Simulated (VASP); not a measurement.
# YPt3 (Pm-3m) in VASP: single point with PBEsol

Aim: the single point of YPt3 with PBEsol.

Program: VASP 6.6.1. These are calculated values, not measurements. Logs are shortened: lines on timing, memory, paths and dates and some standing lists are left out, and cuts for length are marked.

## 1. The cell of the first run

It takes space group Pm-3m (No. 221, cubic). The conventional cell has a = 4.069 Å, b = 4.069 Å, c = 4.069 Å, α = 90.00°, β = 90.00°, γ = 90.00°. Within 3.8 Å of Y (site symmetry m-3m) lie 12 Pt at 2.88 Å. Within 3.8 Å of Pt (site symmetry 4/mmm) lie 4 Y at 2.88 Å and 8 Pt at 2.88 Å.

## 2. Single point, PBEsol

INCAR

```
  ALGO = Normal
  EDIFF = 1E-6
  ENCUT = 500
  GGA = PS
  GGA_COMPAT = F
  ISIF = 2
  ISMEAR = 1
  LASPH = T
  LCHARG = T
  LELF = T
  LREAL = F
  LVHAR = T
  LWAVE = F
  NBANDS = 28
  NELM = 120
  PREC = Accurate
  SIGMA = 0.05
```

KPOINTS

```
k-points
0
Gamma
  6 6 6
```

POSCAR

```
YPt3
1.0
    4.0690000000      0.0000000000      0.0000000000
    0.0000000000      4.0690000000      0.0000000000
    0.0000000000      0.0000000000      4.0690000000
Y Pt
1 3
Direct
    0.0000000000      0.0000000000      0.0000000000
    0.0000000000      0.5000000000      0.5000000000
    0.5000000000      0.0000000000      0.5000000000
    0.5000000000      0.5000000000      0.0000000000
```

Potentials or basis: VASP PAW PBE potentials, release 64 (Y_sv, Pt).

Launch:

```sh
cat potpaw_PBE.64/Y_sv/POTCAR potpaw_PBE.64/Pt/POTCAR > POTCAR
mpirun -np 1 vasp_std > vasp.out
```

OUTCAR:

```text
EDIFF = 1E-6
   ENCUT = 500
   GGA = PS
   ISIF = 2
   ISMEAR = 1
   LASPH = T
   LREAL = F
   NELM = 120
   PREC = Accurate

 ion  position               nearest neighbor table
   1  0.000  0.000  0.000-   2 2.88   3 2.88   4 2.88   2 2.88   3 2.88   2 2.88   4 2.88   2 2.88
                             3 2.88   4 2.88   3 2.88   4 2.88
   2  0.000  0.500  0.500-   1 2.88   3 2.88   4 2.88   1 2.88   4 2.88   1 2.88   3 2.88   1 2.88
                             3 2.88   4 2.88   4 2.88   3 2.88
   3  0.500  0.000  0.500-   1 2.88   2 2.88   4 2.88   1 2.88   4 2.88   2 2.88   4 2.88   4 2.88
                             1 2.88   2 2.88   1 2.88   2 2.88
   4  0.500  0.500  0.000-   1 2.88   2 2.88   3 2.88   2 2.88   3 2.88   1 2.88   3 2.88   3 2.88
                             1 2.88   2 2.88   2 2.88   1 2.88

  LATTYP: Found a simple cubic cell.
 ALAT       =     4.0690000000

  Lattice vectors:

 A1 = (   4.0690000000,   0.0000000000,   0.0000000000)
 A2 = (   0.0000000000,   4.0690000000,   0.0000000000)
 A3 = (   0.0000000000,   0.0000000000,   4.0690000000)

Analysis of symmetry for initial positions (statically):
=====================================================================
 Subroutine PRICEL returns:
 Original cell was already a primitive cell.

 Routine SETGRP: Setting up the symmetry group for a
 simple cubic supercell.

 Subroutine GETGRP returns: Found 48 space group operations
 (whereof 48 operations were pure point group operations)
 out of a pool of 48 trial point group operations.

The static configuration has the point symmetry O_h .

Analysis of symmetry for dynamics (positions and initial velocities):
=====================================================================
 Subroutine PRICEL returns:
 Original cell was already a primitive cell.

 Routine SETGRP: Setting up the symmetry group for a
 simple cubic supercell.

 Subroutine GETGRP returns: Found 48 space group operations
 (whereof 48 operations were pure point group operations)
 out of a pool of 48 trial point group operations.

The dynamic configuration has the point symmetry O_h .

 Subroutine INISYM returns: Found 48 space group operations
 (whereof 48 operations are pure point group operations),
 and found     1 'primitive' translations

----------------------------------------------------------------------------------------

                                     Primitive cell

  volume of cell :      67.3695

  direct lattice vectors                    reciprocal lattice vectors
     4.069000000  0.000000000  0.000000000     0.245760629  0.000000000  0.000000000
     0.000000000  4.069000000  0.000000000     0.000000000  0.245760629  0.000000000
     0.000000000  0.000000000  4.069000000     0.000000000  0.000000000  0.245760629

  length of vectors
     4.069000000  4.069000000  4.069000000     0.245760629  0.245760629  0.245760629

  position of ions in fractional coordinates (direct lattice)
     0.000000000  0.000000000  0.000000000
     0.000000000  0.500000000  0.500000000
     0.500000000  0.000000000  0.500000000
     0.500000000  0.500000000  0.000000000

  ion indices of the primitive-cell ions
   primitive index   ion index
                 1           1
                 2           2
                 3           3
                 4           4

----------------------------------------------------------------------------------------

 KPOINTS: k-points

Automatic generation of k-mesh.
 Grid dimensions read from file:
 generate k-points for:    6    6    6

 Generating k-lattice:

  Cartesian coordinates                     Fractional coordinates (reciprocal lattice)
     0.040960105  0.000000000  0.000000000     0.166666667  0.000000000  0.000000000
     0.000000000  0.040960105  0.000000000     0.000000000  0.166666667  0.000000000
     0.000000000  0.000000000  0.040960105     0.000000000  0.000000000  0.166666667

  Length of vectors
     0.040960105  0.040960105  0.040960105

  Shift w.r.t. Gamma in fractional coordinates (k-lattice)
     0.000000000  0.000000000  0.000000000

 Subroutine IBZKPT returns following result:
 ===========================================

 Found     20 irreducible k-points:

 Following reciprocal coordinates:
            Coordinates               Weight
  0.000000  0.000000  0.000000      1.000000
  0.166667  0.000000  0.000000      6.000000
  0.333333  0.000000  0.000000      6.000000
  0.500000  0.000000  0.000000      3.000000
  0.166667  0.166667  0.000000     12.000000
  0.333333  0.166667  0.000000     24.000000
[... 12 lines left out ...]
  0.500000  0.500000  0.333333      6.000000
  0.500000  0.500000  0.500000      1.000000
   k-points           NKPTS =     20   k-points in BZ     NKDIM =     20   number of bands    NBANDS=     28
   number of dos      NEDOS =    301   number of ions     NIONS =      4
   total plane-waves  NPLWV =  27000
   dimension x,y,z NGX =    30 NGY =   30 NGZ =   30
   dimension x,y,z NGXF=    60 NGYF=   60 NGZF=   60
   ions per type =               1   3
   NGX,Y,Z   is equivalent  to a cutoff of  12.26, 12.26, 12.26 a.u.
   NGXF,Y,Z  is equivalent  to a cutoff of  24.51, 24.51, 24.51 a.u.
 SYSTEM =  unknown system
   PREC   = accura    normal or accurate (medium, high low for compatibility)
   ISTART =      0    job   : 0-new  1-cont  2-samecut
   ICHARG =      2    charge: 1-file 2-atom 10-const
   ISPIN  =      1    spin polarized calculation?
   LNONCOLLINEAR =      F non collinear calculations
   LSORBIT =      F    spin-orbit coupling
   LASPH  =      T    aspherical Exc in radial PAW
   ENCUT  =  500.0 eV  36.75 Ry    6.06 a.u.   7.42  7.42  7.42*2*pi/ulx,y,z
   NELM   =    120;   NELMIN=  2; NELMDL= -5     # of ELM steps
   EDIFF  = 0.1E-05   stopping-criterion for ELM
   LREAL  =      F    real-space projection
   EDIFFG = 0.1E-04   stopping-criterion for IOM
   NSW    =      0    number of steps for IOM
   IBRION =     -1    ionic relax: 0-MD 1-quasi-New 2-CG
   NFREE  =      0    steps in history (QN), initial steepest desc. (CG)
   ISIF   =      2    stress and relaxation
   ISYM   =      2    0-nonsym 1-usesym 2-fastsym
   POTIM  = 0.5000    time-step for ionic-motion
   TEBEG  =    0.0;   TEEND  =   0.0 temperature during run
   PSTRESS=    0.0 pullay stress
   NELECT =      41.0000    total number of electrons
   NUPDOWN=      -1.0000    fix difference up-down
   EMIN   =  10.00;   EMAX   =-10.00  energy-range for DOS
   EFERMI =   0.00;   METHOD = LEGACY
   ISMEAR =     1;   SIGMA  =   0.05  broadening in eV -4-tet -1-fermi 0-gaus
   EFERMI_NEDOS =   21; number of points for ismear=-14 and -15
   IALGO  =     38    algorithm
   IMIX   =      4    mixing-type and parameters
     AMIX     =   0.40;   BMIX     =  1.00
     AMIX_MAG =   1.60;   BMIX_MAG =  1.00
  volume/ion in A,a.u.               =      16.84       113.66
  Fermi-wavevector in a.u.,A,eV,Ry     =   1.387336  2.621686 26.187162  1.924702
  Thomas-Fermi vector in A             =   2.511567
   LORBIT       =      0    0 simple, 1 ext, 2 COOP (PROOUT), +10 PAW based schemes
   GGA     = PS    functional components
   LHFCALC =     F    Hartree Fock is set to
   AEXX    =    0.0000 exact exchange contribution
   IVDW    =     0    specifies the selected vdW correction
   LEPSILON=     F    determine dielectric tensor
   LRPA    =     F    only Hartree local field effects (RPA)
 non-spin polarized calculation
 Methfessel and Paxton  Order N= 1 SIGMA  =   0.05
  energy-cutoff  :      500.00
  volume of cell :       67.37
 maximum number of plane-waves:      1743
 NGX is ok and might be reduce to    30
   NGX = 15   NGY = 15   NGZ = 15

 number of electron      40.9999987 magnetization

 Free energy of the ion-electron system (eV)
  ---------------------------------------------------
  ext. energy  EPLUGINS =         0.00000000
  ---------------------------------------------------
  free energy    TOTEN  =       -31.70720587 eV

  energy without entropy =      -31.70723382  energy(sigma->0) =      -31.70721519

 E-fermi :   8.4900     XC(G=0): -12.8515

 val. band max:        8.4762300940   @ k =   0.0000   0.0000   0.0000
 cond. band min:       8.5046117741   @ k =   0.3333   0.1667   0.1667
 fundamental gap:      0.0283816801
 Fermi energy:         8.4899644146

 k-point     1 :       0.0000    0.0000    0.0000
  band No.  band energies     occupation
      1     -32.5677      2.00000
      2     -12.7009      2.00000
      3     -12.7009      2.00000
      4     -12.7009      2.00000
      5       0.1513      2.00000
      6       2.7932      2.00000
[... 20 lines left out ...]
     27      15.3624      0.00000
     28      15.3624      0.00000

 k-point     2 :       0.1667    0.0000    0.0000
  band No.  band energies     occupation
      1     -32.5652      2.00000
      2     -12.7515      2.00000
      3     -12.7075      2.00000
      4     -12.7075      2.00000
      5       0.5193      2.00000
      6       2.9816      2.00000
[... 20 lines left out ...]
     27      15.3076      0.00000
     28      15.3076      0.00000

 k-point     3 :       0.3333    0.0000    0.0000
  band No.  band energies     occupation
      1     -32.5603      2.00000
      2     -12.8502      2.00000
      3     -12.7206      2.00000
      4     -12.7206      2.00000
      5       1.5086      2.00000
      6       3.3181      2.00000
[... 20 lines left out ...]
     27      15.1174      0.00000
     28      16.4289      0.00000

 k-point     4 :       0.5000    0.0000    0.0000
  band No.  band energies     occupation
      1     -32.5578      2.00000
      2     -12.8984      2.00000
      3     -12.7272      2.00000
      4     -12.7272      2.00000
      5       2.4147      2.00000
      6       3.2831      2.00000
[... 20 lines left out ...]
     27      15.0513      0.00000
     28      17.7940      0.00000

 k-point     5 :       0.1667    0.1667    0.0000
  band No.  band energies     occupation
      1     -32.5631      2.00000
      2     -12.7674      2.00000
      3     -12.7381      2.00000
      4     -12.7138      2.00000
      5       0.8614      2.00000
      6       3.2166      2.00000
[... 20 lines left out ...]
     27      15.0713      0.00000
     28      16.2767      0.00000

 k-point     6 :       0.3333    0.1667    0.0000
  band No.  band energies     occupation
      1     -32.5588      2.00000
      2     -12.8439      2.00000
      3     -12.7532      2.00000
      4     -12.7264      2.00000
      5       1.7850      2.00000
      6       3.5687      2.00000
[... 339 lines left out ...]
      5       2.4877      2.00000
      6       3.2443      2.00000
[... 20 lines left out ...]
     27      15.2233      0.00000
     28      15.2233      0.00000

 k-point    18 :       0.5000    0.3333    0.3333
  band No.  band energies     occupation
      1     -32.5530      2.00000
      2     -12.8169      2.00000
      3     -12.8021      2.00000
      4     -12.7744      2.00000
      5       2.6467      2.00000
      6       2.8718      2.00000
[... 20 lines left out ...]
     27      14.3803      0.00000
     28      15.5818      0.00000

 k-point    19 :       0.5000    0.5000    0.3333
  band No.  band energies     occupation
      1     -32.5527      2.00000
      2     -12.8030      2.00000
      3     -12.8030      2.00000
      4     -12.7791      2.00000
      5       2.6675      2.00000
      6       2.6901      2.00000
[... 20 lines left out ...]
     27      14.3133      0.00000
     28      15.2660      0.00000

 k-point    20 :       0.5000    0.5000    0.5000
  band No.  band energies     occupation
      1     -32.5526      2.00000
      2     -12.7890      2.00000
      3     -12.7890      2.00000
      4     -12.7890      2.00000
      5       2.4512      2.00000
      6       2.4512      2.00000
[... 20 lines left out ...]
     27      14.7380      0.00000
     28      14.7380      0.00000

------------------------ aborting loop because EDIFF is reached ----------------------------------------

  FORCE on cell =-STRESS in cart. coord.  units (eV):
  Direction    XX          YY          ZZ          XY          YZ          ZX
  --------------------------------------------------------------------------------------
  -------------------------------------------------------------------------------------
  Total       -0.5761289     -0.5761289     -0.5761289      0.0000000     -0.0000000      0.0000000
  in kB      -13.7014710    -13.7014710    -13.7014710      0.0000000     -0.0000000      0.0000000
  external PRESSURE =     -13.7014710 kB  Pullay stress =       0.0000000 kB

 VOLUME and BASIS-vectors are now :
 -----------------------------------------------------------------------------
  energy-cutoff  :      500.00
  volume of cell :       67.37
      direct lattice vectors                 reciprocal lattice vectors
     4.069000000  0.000000000  0.000000000     0.245760629  0.000000000  0.000000000
     0.000000000  4.069000000  0.000000000     0.000000000  0.245760629  0.000000000
     0.000000000  0.000000000  4.069000000     0.000000000  0.000000000  0.245760629

 POSITION                                       TOTAL-FORCE (eV/Angst)
 -----------------------------------------------------------------------------------
      0.00000      0.00000      0.00000         0.000000      0.000000      0.000000
      0.00000      2.03450      2.03450         0.000000      0.000000      0.000000
      2.03450      0.00000      2.03450         0.000000      0.000000      0.000000
      2.03450      2.03450      0.00000         0.000000      0.000000      0.000000
 -----------------------------------------------------------------------------------
    total drift:                                0.000000      0.000000     -0.000000

  FREE ENERGIE OF THE ION-ELECTRON SYSTEM (eV)
  ---------------------------------------------------
  free  energy   TOTEN  =       -31.7072058734 eV

  energy  without entropy=      -31.7072338234  energy(sigma->0) =      -31.70721519
```

It took 75 s on 1 thread of Intel Xeon 8259CL, shared host; peak memory 0.2 GiB.

Results:

* Free energy: -31.7072 eV
* Pressure: -1.4 GPa
* Band gap on the k mesh: zero (an odd number of electrons rules out a gap without spin polarisation)

Caveat: the PAW data sets were made with another functional, which shifts forces and pressure a little; spin-orbit coupling is left out, which moves the levels of the heavy elements.

The gap in the log of VASP goes by the Fermi energy; the results here count the filled bands.